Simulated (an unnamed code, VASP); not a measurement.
# Rb3Sb: VASP beside the unnamed code

One calculation is typed for both programs; each brings its own data sets. How far apart do they land? The cell is taken from a series of runs on this material, whose earlier steps may have relaxed, scaled, displaced or heated it; both programs get it as it stands.

Method: plane waves, with VASP 6.6.1 beside it; PBEsol, in the unnamed code.

## 1. Starting point

The structure is cubic, space group Fm-3m (No. 225). Conventional cell: a = 8.747 Å, b = 8.747 Å, c = 8.747 Å, α = 90.00°, β = 90.00°, γ = 90.00°. Rb has 8 Rb at 3.79 Å nearest. Rb has 4 Rb at 3.79 Å and 4 Sb at 3.79 Å nearest. Nearest to Sb lie 8 Rb at 3.79 Å. Farther neighbours are not listed.

Coordinates:

```cif
data_structure
_symmetry_space_group_name_H-M 'P 1'
_symmetry_Int_Tables_number 1
_cell_length_a 6.1851
_cell_length_b 6.1851
_cell_length_c 6.1851
_cell_angle_alpha 60.000
_cell_angle_beta 60.000
_cell_angle_gamma 60.000
_cell_volume 167.31
loop_
_atom_site_label
_atom_site_type_symbol
_atom_site_fract_x
_atom_site_fract_y
_atom_site_fract_z
_atom_site_occupancy
Rb1 Rb 0.00000 0.00000 0.00000 1
Rb2 Rb 0.75000 0.75000 0.75000 1
Rb3 Rb 0.25000 0.25000 0.25000 1
Sb4 Sb 0.50000 0.50000 0.50000 1
```

## 2. VASP: zone-centre phonons, PBEsol

Second derivatives magnify differences that forces hide, and they need a tight electronic threshold.

Lines of VASP's logs that name or quote its potential files are left out.

File INCAR:

```
SYSTEM = Rb3Sb
PREC = Accurate
ENCUT = 500
EDIFF = 1E-08
NELM = 120
ISMEAR = -1
SIGMA = 0.026
LREAL = .FALSE.
ALGO = Normal
GGA = PS
NELECT = 32.4
NBANDS = 22
LORBIT = 11
LWAVE = .FALSE.
LCHARG = .FALSE.
ISIF = 2
IBRION = 8
LASPH = .TRUE.
GGA_COMPAT = .FALSE.
KPAR = 2
```

File POSCAR:

```
Rb3Sb
1.0
    0.0000000000      4.3735325979      4.3735325979
    4.3735325979      0.0000000000      4.3735325979
    4.3735325979      4.3735325979      0.0000000000
Rb Sb
3 1
Direct
    0.0000000000      0.0000000000      0.0000000000
    0.7500000000      0.7500000000      0.7500000000
    0.2500000000      0.2500000000      0.2500000000
    0.5000000000      0.5000000000      0.5000000000
```

File KPOINTS:

```
Automatic mesh
0
Gamma
8 8 8
0 0 0
```

Potentials, in the order of the species: Rb_sv and Sb (PBE family, release 64).

Run with:

```console
mpirun -np 2 vasp_std
```

Numbers of over 12 decimals in the logs are rounded to 6 here.

What it wrote:

```text
[banner, memory and clock lines left out]
running    2 mpi-ranks, on    1 nodes
 distrk:  each k-point on    1 cores,    2 groups
 distr:  one band on    1 cores,    1 groups

 POSCAR found type information on POSCAR RbSb
 POSCAR found :  2 types and       4 ions
|                                                                             |
|               ----> ADVICE to this user running VASP <----                  |
|                                                                             |
|     You enforced a specific xc type in the INCAR file but a different       |
|     [... a line on the potential file left out ...]
|     I HOPE YOU KNOW WHAT YOU ARE DOING!                                     |
|                                                                             |

 LDA part: xc-table for (Slater+PW92), standard interpolation
 POSCAR, INCAR and KPOINTS ok, starting setup
 FFT: planning ... GRIDC
 FFT: planning ... GRID_SOFT
 FFT: planning ... GRID
 WAVECAR not read
 entering main loop
       N       E                     dE             d eps       ncg     rms          rms(c)
DAV:   1     0.204718245610E+03    0.20472E+03   -0.13012E+04  1276   0.120E+03
DAV:   2     0.817995625261E+01   -0.19654E+03   -0.19051E+03  1732   0.235E+02
DAV:   3    -0.842581104123E+01   -0.16606E+02   -0.16524E+02  1916   0.673E+01
DAV:   4    -0.893642884626E+01   -0.51062E+00   -0.50761E+00  1880   0.113E+01
DAV:   5    -0.894814331428E+01   -0.11714E-01   -0.11713E-01  1726   0.160E+00BRMIX: very serious problems
 the old and the new charge density differ
 old charge density:    32.00000 new   32.40000
BRMIX: very serious problems
 the old and the new charge density differ
 old charge density:    32.00000 new   32.40000
    0.506E+00
DAV:   6    -0.788494915422E+01    0.10632E+01   -0.20231E+00  1510   0.412E+00    0.385E+00
DAV:   7    -0.775747803890E+01    0.12747E+00   -0.95356E-01  1654   0.303E+00    0.231E+00
DAV:   8    -0.776469166198E+01   -0.72136E-02   -0.21970E-01  1710   0.146E+00    0.312E-01
DAV:   9    -0.775491141747E+01    0.97802E-02   -0.67552E-02  1568   0.694E-01    0.237E-01
DAV:  10    -0.775555298447E+01   -0.64157E-03   -0.74604E-03  1778   0.242E-01    0.127E-01
DAV:  11    -0.775531931222E+01    0.23367E-03   -0.12462E-03  1704   0.159E-01    0.329E-02
DAV:  12    -0.775532429541E+01   -0.49832E-05   -0.15928E-04  1728   0.395E-02    0.153E-02
DAV:  13    -0.775532375937E+01    0.53604E-06   -0.17701E-05  1740   0.164E-02    0.395E-03
DAV:  14    -0.775532366616E+01    0.93208E-07   -0.96790E-07  1756   0.489E-03    0.195E-03
DAV:  15    -0.775532353699E+01    0.12918E-06   -0.21545E-07  1582   0.268E-03    0.552E-04
DAV:  16    -0.775532352072E+01    0.16269E-07   -0.31268E-08  1492   0.917E-04    0.214E-04
DAV:  17    -0.775532351730E+01    0.34183E-08   -0.11942E-08  1024   0.545E-04
   1 F= -.77553235E+01 E0= -.77527847E+01  d E =-.507756E-02
 Linear response reoptimize wavefunctions to high precision
DAV:   1    -0.775532351774E+01   -0.44020E-09   -0.25251E-09  1182   0.270E-04
DAV:   2    -0.775532351778E+01   -0.43656E-10   -0.29238E-10   932   0.860E-05
 Linear response DOF=           3
 Linear response progress:
  Degree of freedom:   1/  3
       N       E                     dE             d eps       ncg     rms          rms(c)
RMM:   1    -0.240412376012E+00   -0.24041E+00    0.26429E-01  4569   0.224E+00
RMM:   2    -0.244306168867E+00   -0.38938E-02   -0.31864E-02  5210   0.423E-01    0.189E-02
RMM:   3    -0.245005018011E+00   -0.69885E-03   -0.11750E-03  5817   0.101E-01    0.618E-03
RMM:   4    -0.245045111291E+00   -0.40093E-04   -0.19698E-04  6443   0.361E-02    0.548E-03
RMM:   5    -0.245073874908E+00   -0.28764E-04   -0.16717E-05  6052   0.115E-02    0.160E-03
RMM:   6    -0.245075448030E+00   -0.15731E-05   -0.46319E-06  6202   0.508E-03    0.371E-04
RMM:   7    -0.245072002894E+00    0.34451E-05   -0.90619E-07  5935   0.214E-03    0.135E-04
RMM:   8    -0.245072499469E+00   -0.49658E-06    0.16814E-06  6532   0.112E-03    0.806E-05
RMM:   9    -0.245072911005E+00   -0.41154E-06    0.19732E-06  6496   0.656E-04    0.425E-05
RMM:  10    -0.245073204153E+00   -0.29315E-06    0.17414E-06  6442   0.429E-04    0.216E-05
RMM:  11    -0.245073078189E+00    0.12596E-06    0.97173E-07  6150   0.300E-04    0.590E-06
RMM:  12    -0.245073023447E+00    0.54742E-07    0.71307E-07  6597   0.218E-04    0.468E-06
RMM:  13    -0.245072978839E+00    0.44608E-07    0.39042E-07  6053   0.171E-04    0.184E-06
RMM:  14    -0.245072964291E+00    0.14549E-07    0.25870E-07  6021   0.142E-04    0.119E-06
RMM:  15    -0.245072965843E+00   -0.15521E-08    0.12365E-07  5346   0.123E-04    0.102E-06
RMM:  16    -0.245072943758E+00    0.22085E-07    0.81021E-08  5453   0.112E-04    0.277E-06
RMM:  17    -0.245072964475E+00   -0.20717E-07    0.16190E-08  5109   0.104E-04    0.302E-06
RMM:  18    -0.245072962809E+00    0.16658E-08    0.12330E-08  4442   0.976E-05    0.324E-06
 first order change of Fermi-energy  -0.16545E-04
 force on displaced ion       1 direction 1 :  -0.718   0.000   0.000
 Linear response progress:
  Degree of freedom:   2/  3
       N       E                     dE             d eps       ncg     rms          rms(c)
RMM:   1    -0.237990288770E+00   -0.23799E+00    0.26436E-01  7437   0.272E+00
RMM:   2    -0.244004038632E+00   -0.60137E-02   -0.34442E-02  9177   0.628E-01    0.382E-02
RMM:   3    -0.244720520795E+00   -0.71648E-03   -0.13994E-03 10139   0.155E-01    0.219E-02
RMM:   4    -0.244782791161E+00   -0.62270E-04   -0.13738E-04 10618   0.383E-02    0.104E-02
RMM:   5    -0.244814524745E+00   -0.31734E-04   -0.23552E-05 10278   0.146E-02    0.194E-03
RMM:   6    -0.244817486424E+00   -0.29617E-05   -0.59346E-06 10906   0.631E-03    0.104E-03
RMM:   7    -0.244821499582E+00   -0.40132E-05   -0.12266E-06 10390   0.282E-03    0.308E-04
RMM:   8    -0.244823675248E+00   -0.21757E-05    0.11758E-06 10666   0.158E-03    0.122E-04
RMM:   9    -0.244824064112E+00   -0.38886E-06    0.12131E-06 10467   0.922E-04    0.483E-05
RMM:  10    -0.244824052390E+00    0.11721E-07    0.98060E-07 11086   0.581E-04    0.475E-05
RMM:  11    -0.244824029749E+00    0.22642E-07    0.58228E-07 10858   0.381E-04    0.492E-05
RMM:  12    -0.244823830357E+00    0.19939E-06    0.45533E-07  8749   0.299E-04    0.214E-05
RMM:  13    -0.244823629798E+00    0.20056E-06    0.22759E-07  8846   0.233E-04    0.223E-05
RMM:  14    -0.244823754954E+00   -0.12516E-06    0.16426E-07  8857   0.194E-04    0.116E-05
RMM:  15    -0.244823772253E+00   -0.17299E-07    0.74642E-08 10095   0.160E-04    0.108E-05
RMM:  16    -0.244823750445E+00    0.21808E-07    0.41415E-08  9518   0.145E-04    0.592E-06
RMM:  17    -0.244823723259E+00    0.27187E-07    0.53208E-09  9424   0.137E-04    0.325E-07
RMM:  18    -0.244823723309E+00   -0.50690E-10   -0.12863E-08  9196   0.128E-04    0.437E-07
 first order change of Fermi-energy   0.15852E-05
 force on displaced ion       2 direction 1 :  -1.471  -0.000  -0.000
 Linear response progress:
  Degree of freedom:   3/  3
       N       E                     dE             d eps       ncg     rms          rms(c)
RMM:   1    -0.310825973560E-01   -0.31083E-01    0.33489E-02  4345   0.598E-01
RMM:   2    -0.307475159473E-01    0.33508E-03   -0.33770E-03  4830   0.129E-01    0.614E-02
RMM:   3    -0.308323773677E-01   -0.84861E-04   -0.40877E-04  4741   0.565E-02    0.353E-02
RMM:   4    -0.310835808246E-01   -0.25120E-03   -0.19906E-04  4719   0.455E-02    0.601E-03
RMM:   5    -0.310337770394E-01    0.49804E-04   -0.20047E-05  5257   0.122E-02    0.309E-03
RMM:   6    -0.310511662843E-01   -0.17389E-04   -0.51335E-06  5412   0.614E-03    0.893E-04
RMM:   7    -0.310519165521E-01   -0.75027E-06   -0.11120E-06  5628   0.262E-03    0.192E-04
RMM:   8    -0.310525158263E-01   -0.59927E-06   -0.18074E-07  6391   0.112E-03    0.133E-04
RMM:   9    -0.310518715762E-01    0.64425E-06    0.17598E-07  5832   0.562E-04    0.940E-05
RMM:  10    -0.310527894992E-01   -0.91792E-06    0.98287E-08  6063   0.324E-04    0.240E-05
RMM:  11    -0.310525917946E-01    0.19770E-06   -0.51967E-08  6298   0.184E-04    0.117E-05
RMM:  12    -0.310526663307E-01   -0.74536E-07   -0.48155E-08  6378   0.119E-04    0.672E-06
RMM:  13    -0.310526326013E-01    0.33729E-07   -0.85608E-09  6637   0.760E-05    0.465E-06
RMM:  14    -0.310526449371E-01   -0.12336E-07   -0.18362E-08  6468   0.557E-05    0.237E-06
RMM:  15    -0.310526359356E-01    0.90015E-08   -0.11535E-08  6144   0.434E-05    0.536E-07
 first order change of Fermi-energy   0.86669E-05
 force on displaced ion       4 direction 1 :  -1.227   0.000   0.000
 Linear response finished
```

From OUTCAR (step 2):

```text
NELECT = 32.4

 ion  position               nearest neighbor table
   1  0.000  0.000  0.000-   2 3.79   3 3.79   2 3.79   2 3.79   2 3.79   3 3.79   3 3.79   3 3.79
                             4 4.37   4 4.37   4 4.37   4 4.37   4 4.37   4 4.37
   2  0.750  0.750  0.750-   1 3.79   4 3.79   4 3.79   4 3.79   4 3.79   1 3.79   1 3.79   1 3.79
                             3 4.37   3 4.37   3 4.37   3 4.37   3 4.37   3 4.37
   3  0.250  0.250  0.250-   1 3.79   4 3.79   1 3.79   1 3.79   1 3.79   4 3.79   4 3.79   4 3.79
                             2 4.37   2 4.37   2 4.37   2 4.37   2 4.37   2 4.37
   4  0.500  0.500  0.500-   2 3.79   3 3.79   3 3.79   3 3.79   3 3.79   2 3.79   2 3.79   2 3.79
                             1 4.37   1 4.37   1 4.37   1 4.37   1 4.37   1 4.37

  LATTYP: Found a face centered cubic cell.
 ALAT       =     8.7470651958

 Subroutine GETGRP returns: Found 48 space group operations
 (whereof 48 operations were pure point group operations)

The static configuration has the point symmetry O_h .

 Found     29 irreducible k-points:

   k-points           NKPTS =     29   k-points in BZ     NKDIM =     29   number of bands    NBANDS=     22

   dimension x,y,z NGX =    48 NGY =   48 NGZ =   48
   dimension x,y,z NGXF=    96 NGYF=   96 NGZF=   96

   ENCUT  =  500.0 eV  36.75 Ry    6.06 a.u.  11.28 11.28 11.28*2*pi/ulx,y,z

 k-points in reciprocal lattice and weights: Automatic mesh
   0.00000000  0.00000000  0.00000000       0.002
   0.12500000  0.00000000  0.00000000       0.016
   0.25000000  0.00000000  0.00000000       0.016
   0.37500000  0.00000000  0.00000000       0.016
   0.50000000  0.00000000  0.00000000       0.008
   0.12500000  0.12500000  0.00000000       0.012
   0.25000000  0.12500000  0.00000000       0.047
   0.37500000  0.12500000  0.00000000       0.047
   0.50000000  0.12500000  0.00000000       0.047
[...]
-0.37500000  0.50000000  0.12500000       0.023
  -0.25000000  0.50000000  0.25000000       0.012

 average (electrostatic) potential at core
       1 -38.7892       2 -37.9420       3 -37.9420       4 -88.9340

  Total        2.6094473      2.6094473      2.6094473      0.0000000      0.0000000      0.0000000
  in kB       24.9880301     24.9880301     24.9880301      0.0000000      0.0000000      0.0000000
  external PRESSURE =      24.9880301 kB  Pullay stress =       0.0000000 kB

  energy-cutoff  :      500.00
  volume of cell :      167.31
      direct lattice vectors                 reciprocal lattice vectors
     0.000000000  4.373532598  4.373532598    -0.114324059  0.114324059  0.114324059
     4.373532598  0.000000000  4.373532598     0.114324059 -0.114324059  0.114324059
     4.373532598  4.373532598  0.000000000     0.114324059  0.114324059 -0.114324059

 POSITION                                       TOTAL-FORCE (eV/Angst)
 -----------------------------------------------------------------------------------
      0.00000      0.00000      0.00000         0.000000      0.000000      0.000000
      6.56030      6.56030      6.56030         0.000000     -0.000000     -0.000000
      2.18677      2.18677      2.18677        -0.000000      0.000000      0.000000
      4.37353      4.37353      4.37353         0.000000      0.000000      0.000000
 -----------------------------------------------------------------------------------
    total drift:                               -0.000000     -0.000000     -0.000000

 Eigenvectors and eigenvalues of the dynamical matrix
 ----------------------------------------------------

   1 f  =    2.482733 THz    15.599471 2PiTHz   82.815056 cm-1    10.267754 meV
             X         Y         Z           dx          dy          dz
      0.000000  0.000000  0.000000     0.076428    0.394300   -0.000000
      6.560299  6.560299  6.560299    -0.099538   -0.513532    0.000000
      2.186766  2.186766  2.186766    -0.099538   -0.513532   -0.000000
      4.373533  4.373533  4.373533     0.102728    0.529988   -0.000000

   2 f  =    2.482733 THz    15.599471 2PiTHz   82.815056 cm-1    10.267754 meV
             X         Y         Z           dx          dy          dz
      0.000000  0.000000  0.000000     0.000000    0.000000    0.401639
      6.560299  6.560299  6.560299    -0.000000   -0.000000   -0.523090
      2.186766  2.186766  2.186766    -0.000000   -0.000000   -0.523090
      4.373533  4.373533  4.373533     0.000000    0.000000    0.539852

   3 f  =    2.482733 THz    15.599471 2PiTHz   82.815056 cm-1    10.267754 meV
             X         Y         Z           dx          dy          dz
      0.000000  0.000000  0.000000     0.394300   -0.076428   -0.000000
      6.560299  6.560299  6.560299    -0.513532    0.099538   -0.000000
      2.186766  2.186766  2.186766    -0.513532    0.099538    0.000000
      4.373533  4.373533  4.373533     0.529988   -0.102728   -0.000000

   4 f  =    2.244964 THz    14.105526 2PiTHz   74.883945 cm-1     9.284422 meV
             X         Y         Z           dx          dy          dz
      0.000000  0.000000  0.000000    -0.000000    0.000000   -0.000000
      6.560299  6.560299  6.560299    -0.025831    0.701354    0.086227
      2.186766  2.186766  2.186766     0.025831   -0.701354   -0.086227
      4.373533  4.373533  4.373533    -0.000000   -0.000000    0.000000

   5 f  =    2.244964 THz    14.105526 2PiTHz   74.883945 cm-1     9.284422 meV
             X         Y         Z           dx          dy          dz
      0.000000  0.000000  0.000000     0.000000   -0.000000    0.000000
      6.560299  6.560299  6.560299    -0.005507   -0.086482    0.701777
      2.186766  2.186766  2.186766     0.005507    0.086482   -0.701777
      4.373533  4.373533  4.373533     0.000000   -0.000000    0.000000

   6 f  =    2.244964 THz    14.105526 2PiTHz   74.883945 cm-1     9.284422 meV
             X         Y         Z           dx          dy          dz
      0.000000  0.000000  0.000000    -0.000000   -0.000000    0.000000
      6.560299  6.560299  6.560299    -0.706613   -0.024965   -0.008621
      2.186766  2.186766  2.186766     0.706613    0.024965    0.008621
      4.373533  4.373533  4.373533    -0.000000    0.000000    0.000000

   7 f  =    1.313679 THz     8.254090 2PiTHz   43.819625 cm-1     5.432939 meV
             X         Y         Z           dx          dy          dz
      0.000000  0.000000  0.000000     0.733593   -0.237470    0.134938
      6.560299  6.560299  6.560299    -0.018981    0.006144   -0.003491
      2.186766  2.186766  2.186766    -0.018981    0.006144   -0.003491
      4.373533  4.373533  4.373533    -0.582560    0.188579   -0.107157

   8 f  =    1.313679 THz     8.254090 2PiTHz   43.819625 cm-1     5.432939 meV
             X         Y         Z           dx          dy          dz
      0.000000  0.000000  0.000000    -0.146855   -0.669009   -0.378971
      6.560299  6.560299  6.560299     0.003800    0.017310    0.009805
      2.186766  2.186766  2.186766     0.003800    0.017310    0.009805
      4.373533  4.373533  4.373533     0.116621    0.531273    0.300949

   9 f  =    1.313679 THz     8.254090 2PiTHz   43.819625 cm-1     5.432939 meV
             X         Y         Z           dx          dy          dz
      0.000000  0.000000  0.000000     0.230291    0.329839   -0.671514
      6.560299  6.560299  6.560299    -0.005958   -0.008534    0.017375
      2.186766  2.186766  2.186766    -0.005958   -0.008534    0.017375
      4.373533  4.373533  4.373533    -0.182878   -0.261932    0.533262

  10 f/i=    0.000332 THz     0.002085 2PiTHz    0.011066 cm-1     0.001372 meV
             X         Y         Z           dx          dy          dz
      0.000000  0.000000  0.000000     0.251388   -0.400632   -0.047184
      6.560299  6.560299  6.560299     0.251409   -0.400667   -0.047188
      2.186766  2.186766  2.186766     0.251409   -0.400667   -0.047188
      4.373533  4.373533  4.373533     0.300179   -0.478389   -0.056341

  11 f/i=    0.000332 THz     0.002085 2PiTHz    0.011066 cm-1     0.001372 meV
             X         Y         Z           dx          dy          dz
      0.000000  0.000000  0.000000    -0.105146   -0.118748    0.448075
      6.560299  6.560299  6.560299    -0.105155   -0.118758    0.448114
      2.186766  2.186766  2.186766    -0.105155   -0.118758    0.448114
      4.373533  4.373533  4.373533    -0.125553   -0.141795    0.535041

  12 f/i=    0.000332 THz     0.002085 2PiTHz    0.011066 cm-1     0.001372 meV
             X         Y         Z           dx          dy          dz
      0.000000  0.000000  0.000000    -0.389457   -0.226541   -0.151428
      6.560299  6.560299  6.560299    -0.389490   -0.226561   -0.151441
      2.186766  2.186766  2.186766    -0.389490   -0.226561   -0.151441
      4.373533  4.373533  4.373533    -0.465045   -0.270510   -0.180818

 ELASTIC MODULI CONTR FROM IONIC RELAXATION (kBar)
 Direction    XX          YY          ZZ          XY          YZ          ZX
 --------------------------------------------------------------------------------
 XX          -0.0000     -0.0000     -0.0000     -0.0000     -0.0000     -0.0000
 YY          -0.0000     -0.0000     -0.0000     -0.0000     -0.0000     -0.0000
 ZZ          -0.0000     -0.0000     -0.0000     -0.0000     -0.0000     -0.0000
 XY          -0.0000     -0.0000     -0.0000     -8.0508     -0.0000      0.0000
 YZ          -0.0000     -0.0000     -0.0000     -0.0000     -8.0508     -0.0000
 ZX          -0.0000     -0.0000     -0.0000      0.0000     -0.0000     -8.0508
 --------------------------------------------------------------------------------
```

[end of part 1 of 2]

[Lines on the potential files, build, host, timing and source positions are cut from VASP's logs without a mark.]

[Logs are printed without paths, hosts, clocks, repeated set-up lines and the standing remarks that a program may print on its own settings, such as how far it seeks lower states.]

[Hosts, paths, dates, database ids (printed as entryN), source tags and the programs' standing remarks are cut or masked in the printed files.]

[VASP runs that did not converge can be left out without a line of their own.]
